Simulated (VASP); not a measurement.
# BaHg (Pm-3m) in VASP: single point with PBEsol

Aim: the single point of BaHg with PBEsol.

Program: VASP 6.6.1. These are calculated values, not measurements. Logs are shortened: lines on timing, memory, paths and dates and some standing lists are left out, and cuts for length are marked.

**1. Starting point**

It takes space group Pm-3m (No. 221, cubic). The conventional cell has a = 4.090 Å, b = 4.090 Å, c = 4.090 Å, α = 90.00°, β = 90.00°, γ = 90.00°. Ba (site symmetry m-3m) has 8 Hg at 3.54 Å as nearest neighbours. Hg (site symmetry m-3m) is surrounded by 8 Ba at 3.54 Å.

The cell comes from a database or a generator and needn't be the stable form of this composition.

**2. Single point, PBEsol**

Input file INCAR:

```
  ALGO = Normal
  EDIFF = 1E-7
  ENCUT = 520
  GGA = PS
  ISIF = 2
  ISMEAR = -1
  LASPH = True
  LCHARG = False
  LREAL = False
  LWAVE = False
  NBANDS = 18
  NELM = 60
  PREC = Accurate
  SIGMA = 0.05
```

Input file KPOINTS:

```
k-points
0
Gamma
  10 10 10
```

Input file POSCAR:

```
BaHg
1.0
    4.0897806223      0.0000000000      0.0000000000
    0.0000000000      4.0897806223      0.0000000000
    0.0000000000      0.0000000000      4.0897806223
Ba Hg
1 1
Direct
    0.0000000000      0.0000000000      0.0000000000
    0.5000000000      0.5000000000      0.5000000000
```

Potentials or basis: VASP PAW PBE potentials, release 64 (Ba_sv, Hg).

The run is started by

```sh
$ cat potpaw_PBE.64/Ba_sv/POTCAR potpaw_PBE.64/Hg/POTCAR > POTCAR
$ mpirun -np 1 vasp_std > vasp.out
```

OUTCAR:

```text
EDIFF = 1E-7
   ENCUT = 520
   GGA = PS
   ISIF = 2
   ISMEAR = -1
   LASPH = True
   LREAL = False
   NELM = 60
   PREC = Accurate

 ion  position               nearest neighbor table
   1  0.000  0.000  0.000-   2 3.54   2 3.54   2 3.54   2 3.54   2 3.54   2 3.54   2 3.54   2 3.54

   2  0.500  0.500  0.500-   1 3.54   1 3.54   1 3.54   1 3.54   1 3.54   1 3.54   1 3.54   1 3.54

  LATTYP: Found a simple cubic cell.
 ALAT       =     4.0897806223

  Lattice vectors:

 A1 = (   4.0897806223,   0.0000000000,   0.0000000000)
 A2 = (   0.0000000000,   4.0897806223,   0.0000000000)
 A3 = (   0.0000000000,   0.0000000000,   4.0897806223)

Analysis of symmetry for initial positions (statically):
=====================================================================
 Subroutine PRICEL returns:
 Original cell was already a primitive cell.

 Routine SETGRP: Setting up the symmetry group for a
 simple cubic supercell.

 Subroutine GETGRP returns: Found 48 space group operations
 (whereof 48 operations were pure point group operations)
 out of a pool of 48 trial point group operations.

The static configuration has the point symmetry O_h .

Analysis of symmetry for dynamics (positions and initial velocities):
=====================================================================
 Subroutine PRICEL returns:
 Original cell was already a primitive cell.

 Routine SETGRP: Setting up the symmetry group for a
 simple cubic supercell.

 Subroutine GETGRP returns: Found 48 space group operations
 (whereof 48 operations were pure point group operations)
 out of a pool of 48 trial point group operations.

The dynamic configuration has the point symmetry O_h .

 Subroutine INISYM returns: Found 48 space group operations
 (whereof 48 operations are pure point group operations),
 and found     1 'primitive' translations

----------------------------------------------------------------------------------------

                                     Primitive cell

  volume of cell :      68.4069

  direct lattice vectors                    reciprocal lattice vectors
     4.089780622  0.000000000  0.000000000     0.244511893  0.000000000  0.000000000
[... 74 lines left out ...]
   NGX,Y,Z   is equivalent  to a cutoff of  12.19, 12.19, 12.19 a.u.
   NGXF,Y,Z  is equivalent  to a cutoff of  24.39, 24.39, 24.39 a.u.
 SYSTEM =  unknown system
   PREC   = accura    normal or accurate (medium, high low for compatibility)
   ISTART =      0    job   : 0-new  1-cont  2-samecut
   ICHARG =      2    charge: 1-file 2-atom 10-const
   ISPIN  =      1    spin polarized calculation?
   LNONCOLLINEAR =      F non collinear calculations
   LSORBIT =      F    spin-orbit coupling
   LASPH  =      T    aspherical Exc in radial PAW
   ENCUT  =  520.0 eV  38.22 Ry    6.18 a.u.   7.60  7.60  7.60*2*pi/ulx,y,z
   NELM   =     60;   NELMIN=  2; NELMDL= -5     # of ELM steps
   EDIFF  = 0.1E-06   stopping-criterion for ELM
   LREAL  =      F    real-space projection
   EDIFFG = 0.1E-05   stopping-criterion for IOM
   NSW    =      0    number of steps for IOM
   IBRION =     -1    ionic relax: 0-MD 1-quasi-New 2-CG
   NFREE  =      0    steps in history (QN), initial steepest desc. (CG)
   ISIF   =      2    stress and relaxation
   ISYM   =      2    0-nonsym 1-usesym 2-fastsym
   POTIM  = 0.5000    time-step for ionic-motion
   TEBEG  =    0.0;   TEEND  =   0.0 temperature during run
   PSTRESS=    0.0 pullay stress
   NELECT =      22.0000    total number of electrons
   NUPDOWN=      -1.0000    fix difference up-down
   EMIN   =  10.00;   EMAX   =-10.00  energy-range for DOS
   EFERMI =   0.00;   METHOD = LEGACY
   ISMEAR =    -1;   SIGMA  =   0.05  broadening in eV -4-tet -1-fermi 0-gaus
   EFERMI_NEDOS =   21; number of points for ismear=-14 and -15
   IALGO  =     38    algorithm
   IMIX   =      4    mixing-type and parameters
     AMIX     =   0.40;   BMIX     =  1.00
     AMIX_MAG =   1.60;   BMIX_MAG =  1.00
  volume/ion in A,a.u.               =      34.20       230.82
  Fermi-wavevector in a.u.,A,eV,Ry     =   1.121629  2.119571 17.116817  1.258051
  Thomas-Fermi vector in A             =   2.258283
   LORBIT       =      0    0 simple, 1 ext, 2 COOP (PROOUT), +10 PAW based schemes
   GGA     = PS    functional components
   LHFCALC =     F    Hartree Fock is set to
   AEXX    =    0.0000 exact exchange contribution
   IVDW    =     0    specifies the selected vdW correction
   LEPSILON=     F    determine dielectric tensor
   LRPA    =     F    only Hartree local field effects (RPA)
 non-spin polarized calculation
  energy-cutoff  :      520.00
  volume of cell :       68.41
 maximum number of plane-waves:      1863
   NGX = 15   NGY = 15   NGZ = 15

 number of electron      21.9999997 magnetization

 Free energy of the ion-electron system (eV)
  ---------------------------------------------------
  ext. energy  EPLUGINS =         0.00000000
  ---------------------------------------------------
  free energy    TOTEN  =        -3.83418872 eV

  energy without entropy =       -3.82154043  energy(sigma->0) =       -3.82786457

 E-fermi :   2.7621     XC(G=0):  -9.5042

 val. band max:        2.7610996468   @ k =   0.3000   0.3000   0.2000
 cond. band min:       2.7625418755   @ k =   0.5000   0.3000   0.2000
 fundamental gap:      0.0014422286
 Fermi energy:         2.7620766020

 k-point     1 :       0.0000    0.0000    0.0000
  band No.  band energies     occupation
      1     -25.5141      2.00000
      2     -10.4930      2.00000
      3     -10.4930      2.00000
      4     -10.4930      2.00000
      5      -4.5158      2.00000
      6      -4.5158      2.00000
[... 481 lines left out ...]
      5      -4.4365      2.00000
      6      -4.3040      2.00000
[... 10 lines left out ...]
     17       9.3467      0.00000
     18      10.4206      0.00000

 [... further k-points ...]
[... 5 lines left out ...]
  --------------------------------------------------------------------------------------
  -------------------------------------------------------------------------------------
  Total        0.1587990      0.1587990      0.1587990     -0.0000000     -0.0000000      0.0000000
  in kB        3.7192748      3.7192748      3.7192748     -0.0000000     -0.0000000      0.0000000
  external PRESSURE =       3.7192748 kB  Pullay stress =       0.0000000 kB

 VOLUME and BASIS-vectors are now :
 -----------------------------------------------------------------------------
  energy-cutoff  :      520.00
  volume of cell :       68.41
      direct lattice vectors                 reciprocal lattice vectors
     4.089780622  0.000000000  0.000000000     0.244511893  0.000000000  0.000000000
     0.000000000  4.089780622  0.000000000     0.000000000  0.244511893  0.000000000
     0.000000000  0.000000000  4.089780622     0.000000000  0.000000000  0.244511893

 POSITION                                       TOTAL-FORCE (eV/Angst)
 -----------------------------------------------------------------------------------
      0.00000      0.00000      0.00000         0.000000      0.000000      0.000000
      2.04489      2.04489      2.04489         0.000000      0.000000      0.000000
 -----------------------------------------------------------------------------------
    total drift:                                0.000000      0.000000      0.000000

  FREE ENERGIE OF THE ION-ELECTRON SYSTEM (eV)
  ---------------------------------------------------
  free  energy   TOTEN  =        -3.8341887151 eV

  energy  without entropy=       -3.8215404301  energy(sigma->0) =       -3.82786457
```

stdout:

```text
POSCAR found type information on POSCAR BaHg
 POSCAR found :  2 types and       2 ions
 scaLAPACK will be used
 -----------------------------------------------------------------------------
|                                                                             |
|                                                                             |
|     You enforced a specific xc type in the INCAR file but a different       |
|     I HOPE YOU KNOW WHAT YOU ARE DOING!                                     |
|                                                                             |
 -----------------------------------------------------------------------------

 LDA part: xc-table for (Slater+PW92), standard interpolation
 POSCAR, INCAR and KPOINTS ok, starting setup
 FFT: planning ... GRIDC
 FFT: planning ... GRID_SOFT
 FFT: planning ... GRID
 WAVECAR not read
 entering main loop
```

Run time: 35 s. Hardware: 1 thread of AMD EPYC 7R13 (Zen 3), shared host; peak memory 0.19 GiB.

Results:

```
Free energy            : -3.8342 eV
Pressure               : 0.4 GPa
Band gap on the k mesh : none (metal or under the smearing width)
```

Caveat: the PAW data sets were made with another functional, which shifts forces and pressure a little. The run has no spin-orbit coupling, so splittings on Ba, Hg are missing.
